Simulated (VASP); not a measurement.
# BiO (I4_1/amd) in VASP: relaxation of cell and atoms with PBE

Aim: the relaxation of cell and atoms of BiO with PBE.

All numbers are computed with VASP 6.6.1; they aren't measurements. Logs are shortened: lines on timing, memory, paths and dates and some standing lists are left out, and cuts for length are marked.

## (1) The cell of the first run

It takes space group I4_1/amd (No. 141, tetragonal). The conventional cell has a = 6.464 Å, b = 6.464 Å, c = 8.091 Å, α = 90.00°, β = 90.00°, γ = 90.00°. Bi (site symmetry 2/m) has 2 O at 2.16 Å within 2.9 Å. Within 2.9 Å of O (site symmetry 2mm) lie 2 Bi at 2.16 Å.

The cell was generated, and may not be a known phase.

## (2) Relaxation of cell and atoms, PBE

File INCAR:

```
SYSTEM = BiO
  PREC = Accurate
  ENCUT = 600
  EDIFF = 1E-7
  ISMEAR = 0
  SIGMA = 0.2
  LREAL = .False.
  LASPH = .True.
  NELM = 120
  ALGO = Normal
  ISIF = 3
  LWAVE = .False.
  LCHARG = .False.
  GGA = PE
  IBRION = 2
  NSW = 36
  EDIFFG = -0.08
  GGA_COMPAT = .False.
  NELMIN = 4
```

File KPOINTS:

```
regular mesh
0
Gamma
  4 4 4
  0 0 0
```

File POSCAR:

```
BiO
1.0
   -3.2321327000      3.2321327000      4.0454002300
    3.2321327000     -3.2321327000      4.0454002300
    3.2321327000      3.2321327000     -4.0454002300
Bi O
4 4
Direct
    0.8750000000      0.6250000000      0.7500000000
    0.8750000000      0.1250000000      0.7500000000
    0.3750000000      0.1250000000      0.2500000000
    0.8750000000      0.1250000000      0.2500000000
    0.6980395900      0.6980395900      0.0000000000
    0.3019604100      0.3019604100      0.0000000000
    0.4480395900      0.9480395900      0.5000000000
    0.0519604100      0.5519604100      0.5000000000
```

Potentials or basis: VASP PAW PBE potentials, release 64 (Bi_d, O).

Run with:

```sh
$ cat potpaw_PBE.64/Bi_d/POTCAR potpaw_PBE.64/O/POTCAR > POTCAR
$ mpirun -np 1 vasp_std > vasp.out
```

OUTCAR:

```text
SYSTEM = BiO
   PREC = Accurate
   ENCUT = 600
   EDIFF = 1E-7
   ISMEAR = 0
   LREAL = .False.
   LASPH = .True.
   NELM = 120
   ISIF = 3
   GGA = PE
   IBRION = 2
   NSW = 36
   EDIFFG = -0.08
   NELMIN = 4

 ion  position               nearest neighbor table
   1  0.875  0.625  0.750-   5 2.16   8 2.16   2 3.05   3 3.05   2 3.05   3 3.05   4 3.23   4 3.23

   2  0.875  0.125  0.750-   6 2.16   7 2.16   1 3.05   4 3.05   4 3.05   1 3.05   3 3.23   3 3.23

   3  0.375  0.125  0.250-   6 2.16   7 2.16   1 3.05   4 3.05   4 3.05   1 3.05   2 3.23   2 3.23

   4  0.875  0.125  0.250-   5 2.16   8 2.16   2 3.05   3 3.05   2 3.05   3 3.05   1 3.23   1 3.23

   5  0.698  0.698  0.000-   1 2.16   4 2.16
   6  0.302  0.302  0.000-   3 2.16   2 2.16
   7  0.448  0.948  0.500-   3 2.16   2 2.16
   8  0.052  0.552  0.500-   1 2.16   4 2.16

  LATTYP: Found a body centered tetragonal cell.
 ALAT       =     6.4642654000
 C/A-ratio  =     1.2516194740

  Lattice vectors:

 A1 = (  -3.2321327000,   3.2321327000,   4.0454002300)
 A2 = (   3.2321327000,  -3.2321327000,   4.0454002300)
 A3 = (   3.2321327000,   3.2321327000,  -4.0454002300)

Analysis of symmetry for initial positions (statically):
=====================================================================
 Subroutine PRICEL returns:
 Original cell was already a primitive cell.

 Routine SETGRP: Setting up the symmetry group for a
 body centered tetragonal supercell.

 Subroutine GETGRP returns: Found 16 space group operations
 (whereof  8 operations were pure point group operations)
 out of a pool of 16 trial point group operations.

The static configuration has the point symmetry D_2d.
 The point group associated with its full space group is D_4h.

Analysis of symmetry for dynamics (positions and initial velocities):
=====================================================================
 Subroutine PRICEL returns:
 Original cell was already a primitive cell.

 Routine SETGRP: Setting up the symmetry group for a
 body centered tetragonal supercell.

 Subroutine GETGRP returns: Found 16 space group operations
 (whereof  8 operations were pure point group operations)
 out of a pool of 16 trial point group operations.

The dynamic configuration has the point symmetry D_2d.
 The point group associated with its full space group is D_4h.

 Subroutine INISYM returns: Found 16 space group operations
 (whereof  8 operations are pure point group operations),
 and found     1 'primitive' translations

----------------------------------------------------------------------------------------

                                     Primitive cell

  volume of cell :     169.0440

  direct lattice vectors                    reciprocal lattice vectors
    -3.232132700  3.232132700  4.045400230     0.000000000  0.154696619  0.123597165
     3.232132700 -3.232132700  4.045400230     0.154696619  0.000000000  0.123597165
     3.232132700  3.232132700 -4.045400230     0.154696619  0.154696619  0.000000000

  length of vectors
     6.103984486  6.103984486  6.103984486     0.198008341  0.198008341  0.218774056

  position of ions in fractional coordinates (direct lattice)
     0.875000000  0.625000000  0.750000000
     0.875000000  0.125000000  0.750000000
     0.375000000  0.125000000  0.250000000
     0.875000000  0.125000000  0.250000000
     0.698039590  0.698039590  0.000000000
     0.301960410  0.301960410  0.000000000
     0.448039590  0.948039590  0.500000000
     0.051960410  0.551960410  0.500000000

  ion indices of the primitive-cell ions
   primitive index   ion index
                 1           1
                 2           2
                 3           3
                 4           4
                 5           5
                 6           6
                 7           7
                 8           8

----------------------------------------------------------------------------------------

 KPOINTS: regular mesh

Automatic generation of k-mesh.
 Grid dimensions read from file:
 generate k-points for:    4    4    4

 Generating k-lattice:

  Cartesian coordinates                     Fractional coordinates (reciprocal lattice)
     0.000000000  0.038674155  0.030899291     0.250000000  0.000000000  0.000000000
     0.038674155  0.000000000  0.030899291     0.000000000  0.250000000  0.000000000
     0.038674155  0.038674155  0.000000000     0.000000000  0.000000000  0.250000000

  Length of vectors
     0.049502085  0.049502085  0.054693514

  Shift w.r.t. Gamma in fractional coordinates (k-lattice)
     0.000000000  0.000000000  0.000000000

 Subroutine IBZKPT returns following result:
 ===========================================

 Found     13 irreducible k-points:

 Following reciprocal coordinates:
            Coordinates               Weight
  0.000000  0.000000  0.000000      1.000000
  0.250000 -0.000000  0.000000      8.000000
  0.500000 -0.000000  0.000000      4.000000
  0.250000  0.250000  0.000000      8.000000
  0.500000  0.250000  0.000000     16.000000
 -0.250000  0.250000  0.000000      4.000000
  0.500000  0.500000  0.000000      2.000000
  0.250000  0.250000  0.250000      2.000000
 -0.250000  0.250000  0.250000      4.000000
  0.500000  0.500000  0.250000      4.000000
 -0.250000  0.500000  0.250000      8.000000
 -0.250000 -0.250000  0.250000      2.000000
  0.500000  0.500000  0.500000      1.000000
   k-points           NKPTS =     13   k-points in BZ     NKDIM =     13   number of bands    NBANDS=     50
   number of dos      NEDOS =    301   number of ions     NIONS =      8
   total plane-waves  NPLWV = 125000
   dimension x,y,z NGX =    50 NGY =   50 NGZ =   50
   dimension x,y,z NGXF=   100 NGYF=  100 NGZF=  100
   ions per type =               4   4
   NGX,Y,Z   is equivalent  to a cutoff of  13.62, 13.62, 13.62 a.u.
   NGXF,Y,Z  is equivalent  to a cutoff of  27.24, 27.24, 27.24 a.u.
 SYSTEM =  BiO
   PREC   = accura    normal or accurate (medium, high low for compatibility)
   ISTART =      0    job   : 0-new  1-cont  2-samecut
   ICHARG =      2    charge: 1-file 2-atom 10-const
   ISPIN  =      1    spin polarized calculation?
   LNONCOLLINEAR =      F non collinear calculations
   LSORBIT =      F    spin-orbit coupling
   LASPH  =      T    aspherical Exc in radial PAW
   ENCUT  =  600.0 eV  44.10 Ry    6.64 a.u.  12.19 12.19 12.19*2*pi/ulx,y,z
   NELM   =    120;   NELMIN=  4; NELMDL= -5     # of ELM steps
   EDIFF  = 0.1E-06   stopping-criterion for ELM
   LREAL  =      F    real-space projection
   EDIFFG = -.8E-01   stopping-criterion for IOM
   NSW    =     36    number of steps for IOM
   IBRION =      2    ionic relax: 0-MD 1-quasi-New 2-CG
   NFREE  =      1    steps in history (QN), initial steepest desc. (CG)
   ISIF   =      3    stress and relaxation
   ISYM   =      2    0-nonsym 1-usesym 2-fastsym
   POTIM  = 0.5000    time-step for ionic-motion
   TEBEG  =    0.0;   TEEND  =   0.0 temperature during run
   PSTRESS=    0.0 pullay stress
   NELECT =      84.0000    total number of electrons
   NUPDOWN=      -1.0000    fix difference up-down
   EMIN   =  10.00;   EMAX   =-10.00  energy-range for DOS
   EFERMI =   0.00;   METHOD = LEGACY
   ISMEAR =     0;   SIGMA  =   0.20  broadening in eV -4-tet -1-fermi 0-gaus
   EFERMI_NEDOS =   21; number of points for ismear=-14 and -15
   IALGO  =     38    algorithm
   IMIX   =      4    mixing-type and parameters
     AMIX     =   0.40;   BMIX     =  1.00
     AMIX_MAG =   1.60;   BMIX_MAG =  1.00
  volume/ion in A,a.u.               =      21.13       142.60
  Fermi-wavevector in a.u.,A,eV,Ry     =   1.296685  2.450380 22.876743  1.681393
  Thomas-Fermi vector in A             =   2.428126
   LORBIT       =      0    0 simple, 1 ext, 2 COOP (PROOUT), +10 PAW based schemes
   GGA     = PE    functional components
   LHFCALC =     F    Hartree Fock is set to
   AEXX    =    0.0000 exact exchange contribution
   IVDW    =     0    specifies the selected vdW correction
   LEPSILON=     F    determine dielectric tensor
   LRPA    =     F    only Hartree local field effects (RPA)
 conjugate gradient relaxation of ions
 non-spin polarized calculation
 Gauss-broadening in eV      SIGMA  =   0.20
  energy-cutoff  :      600.00
  volume of cell :      169.04
 maximum number of plane-waves:      5660
 NGX is ok and might be reduce to    50
   NGX = 25   NGY = 25   NGZ = 25

--------------------------------------- Ionic step        1  -------------------------------------------

 number of electron      83.9999997 magnetization

 Free energy of the ion-electron system (eV)
  ---------------------------------------------------
  ext. energy  EPLUGINS =         0.00000000
  ---------------------------------------------------
  free energy    TOTEN  =       -35.05207417 eV

  energy without entropy =      -34.97253672  energy(sigma->0) =      -35.01230545

 E-fermi :   4.7756     XC(G=0):  -9.6010

 val. band max:        4.7726804514   @ k =  -0.2500  -0.2500   0.2500
 cond. band min:       4.8057527244   @ k =  -0.2500   0.2500   0.2500
 fundamental gap:      0.0330722730
 Fermi energy:         4.7755845879

 k-point     1 :       0.0000    0.0000    0.0000
  band No.  band energies     occupation
      1     -18.2740      2.00000
      2     -18.2174      2.00000
      3     -18.1810      2.00000
      4     -18.1467      2.00000
      5     -18.1467      2.00000
      6     -18.1178      2.00000
[... 797 lines left out ...]
  FREE ENERGIE OF THE ION-ELECTRON SYSTEM (eV)
  ---------------------------------------------------
  free  energy   TOTEN  =       -35.9502733008 eV

  energy  without entropy=      -35.8698141348  energy(sigma->0) =      -35.91004372

[... ionic steps 4 to 10 ...]

--------------------------------------- Ionic step       11  -------------------------------------------

 number of electron      83.9999993 magnetization

------------------------ aborting loop because EDIFF is reached ----------------------------------------

  FORCE on cell =-STRESS in cart. coord.  units (eV):
  Direction    XX          YY          ZZ          XY          YZ          ZX
  --------------------------------------------------------------------------------------
  -------------------------------------------------------------------------------------
  Total       -1.9872149     -1.9872149     -0.6735230      0.0000000     -0.0000000      0.0000000
  in kB      -13.8548696    -13.8548696     -4.6958051      0.0000000     -0.0000000      0.0000000
  external PRESSURE =     -10.8018481 kB  Pullay stress =       0.0000000 kB
[... 69 lines left out ...]
  energy  without entropy=      -36.4540347215  energy(sigma->0) =      -36.51686128

--------------------------------------- Ionic step       13  -------------------------------------------

 number of electron      84.0000016 magnetization

 Free energy of the ion-electron system (eV)
  ---------------------------------------------------
  ext. energy  EPLUGINS =         0.00000000
  ---------------------------------------------------
  free energy    TOTEN  =       -36.58144108 eV

  energy without entropy =      -36.45761842  energy(sigma->0) =      -36.51952975

 E-fermi :   1.9566     XC(G=0):  -7.9638

 val. band max:        1.9495974582   @ k =   0.2500   0.2500   0.0000
 cond. band min:       1.9811824160   @ k =  -0.2500   0.2500   0.2500
 fundamental gap:      0.0315849578
 Fermi energy:         1.9565900339

 k-point     1 :       0.0000    0.0000    0.0000
  band No.  band energies     occupation
      1     -20.7419      2.00000
      2     -20.7399      2.00000
      3     -20.7108      2.00000
      4     -20.6906      2.00000
      5     -20.6858      2.00000
      6     -20.6858      2.00000
[... 713 lines left out ...]
  FREE ENERGIE OF THE ION-ELECTRON SYSTEM (eV)
  ---------------------------------------------------
  free  energy   TOTEN  =       -36.5814410761 eV

  energy  without entropy=      -36.4576184172  energy(sigma->0) =      -36.51952975

 reached required accuracy - stopping structural energy minimisation
```

Wall time 37 min (1 thread of Oxide Virtual Turin-like, shared host); peak memory 0.39 GiB.

Results:

```
Free energy                           : -36.5814 eV
Relaxed volume                        : 29.20 Å³/atom
Relaxed cell                          : a = 6.797 Å, b = 6.797 Å, c = 6.797 Å, α = 115.99°, β = 115.99°, γ = 97.11°
Space group after relaxing (to 0.1 Å) : I4_1/amd (No. 141)
Energy gained by relaxing             : 191.2 meV/atom
Ionic steps                           : 13
Pressure after relaxing               : -0.3 GPa
Largest force after relaxing          : 0.035 eV/Å
Band gap on the k mesh                : zero (bands 42 and 43 overlap by 0.60 eV)
```

Forces on the atoms (eV/Å):
```
Bi   0.000  0.000  0.000
Bi   0.000  0.000  0.000
Bi   0.000  0.000  0.000
Bi   0.000  0.000  0.000
O    0.000  0.000 -0.035
O    0.000  0.000  0.035
O    0.000  0.000 -0.035
O    0.000  0.000  0.035
```

Stress tensor (GPa, compression positive):
```
-0.40  0.00  0.00
 0.00 -0.40  0.00
 0.00  0.00 -0.07
```

The path:
```
step  energy change (eV)  largest force (eV/Å)  pressure (GPa)  volume (Å³)
   1              0.0000                0.4484           12.58       169.04
   2             -0.5925                1.7673           -4.56       212.95
   3             -0.8982                1.0930            0.19       194.55
   4             -1.1363                0.8245            0.19       199.20
   5             -1.3916                0.2522            0.37       209.98
   6             -1.4018                0.1482            0.43       212.25
   7             -1.4025                0.1136            0.45       213.05
   8             -1.4345                0.1853           -0.17       217.39
   9             -1.4615                0.3387           -1.42       227.82
  10             -1.4719                0.3111           -1.34       228.32
  11             -1.4984                0.2241           -1.08       229.80
  12             -1.5276                0.0322           -0.50       232.67
  13             -1.5294                0.0349           -0.29       233.57
```

Final structure:
```yaml
crystal:
  lattice:
    - [-3.60261, 3.60261, 4.49905]
    - [3.60261, -3.60261, 4.49905]
    - [3.60261, 3.60261, -4.49905]
  atoms:
    - { symbol: Bi, position: [0.87500, 0.62500, 0.75000] }
    - { symbol: Bi, position: [0.87500, 0.12500, 0.75000] }
    - { symbol: Bi, position: [0.37500, 0.12500, 0.25000] }
    - { symbol: Bi, position: [0.87500, 0.12500, 0.25000] }
    - { symbol: O, position: [0.73520, 0.73520, 0.00000] }
    - { symbol: O, position: [0.26480, 0.26480, 0.00000] }
    - { symbol: O, position: [0.48520, 0.98520, 0.50000] }
    - { symbol: O, position: [0.01480, 0.51480, 0.50000] }
```

Caveat: the volume moved by over 15 % at a fixed basis, so the end points are rough; spin-orbit coupling is left out, which moves the levels of the heavy elements; the relaxation stopped at a loose force limit of 0.08 eV/Å, so its end isn't a converged minimum.

The gap in the log of VASP goes by the Fermi energy; the results here count the filled bands.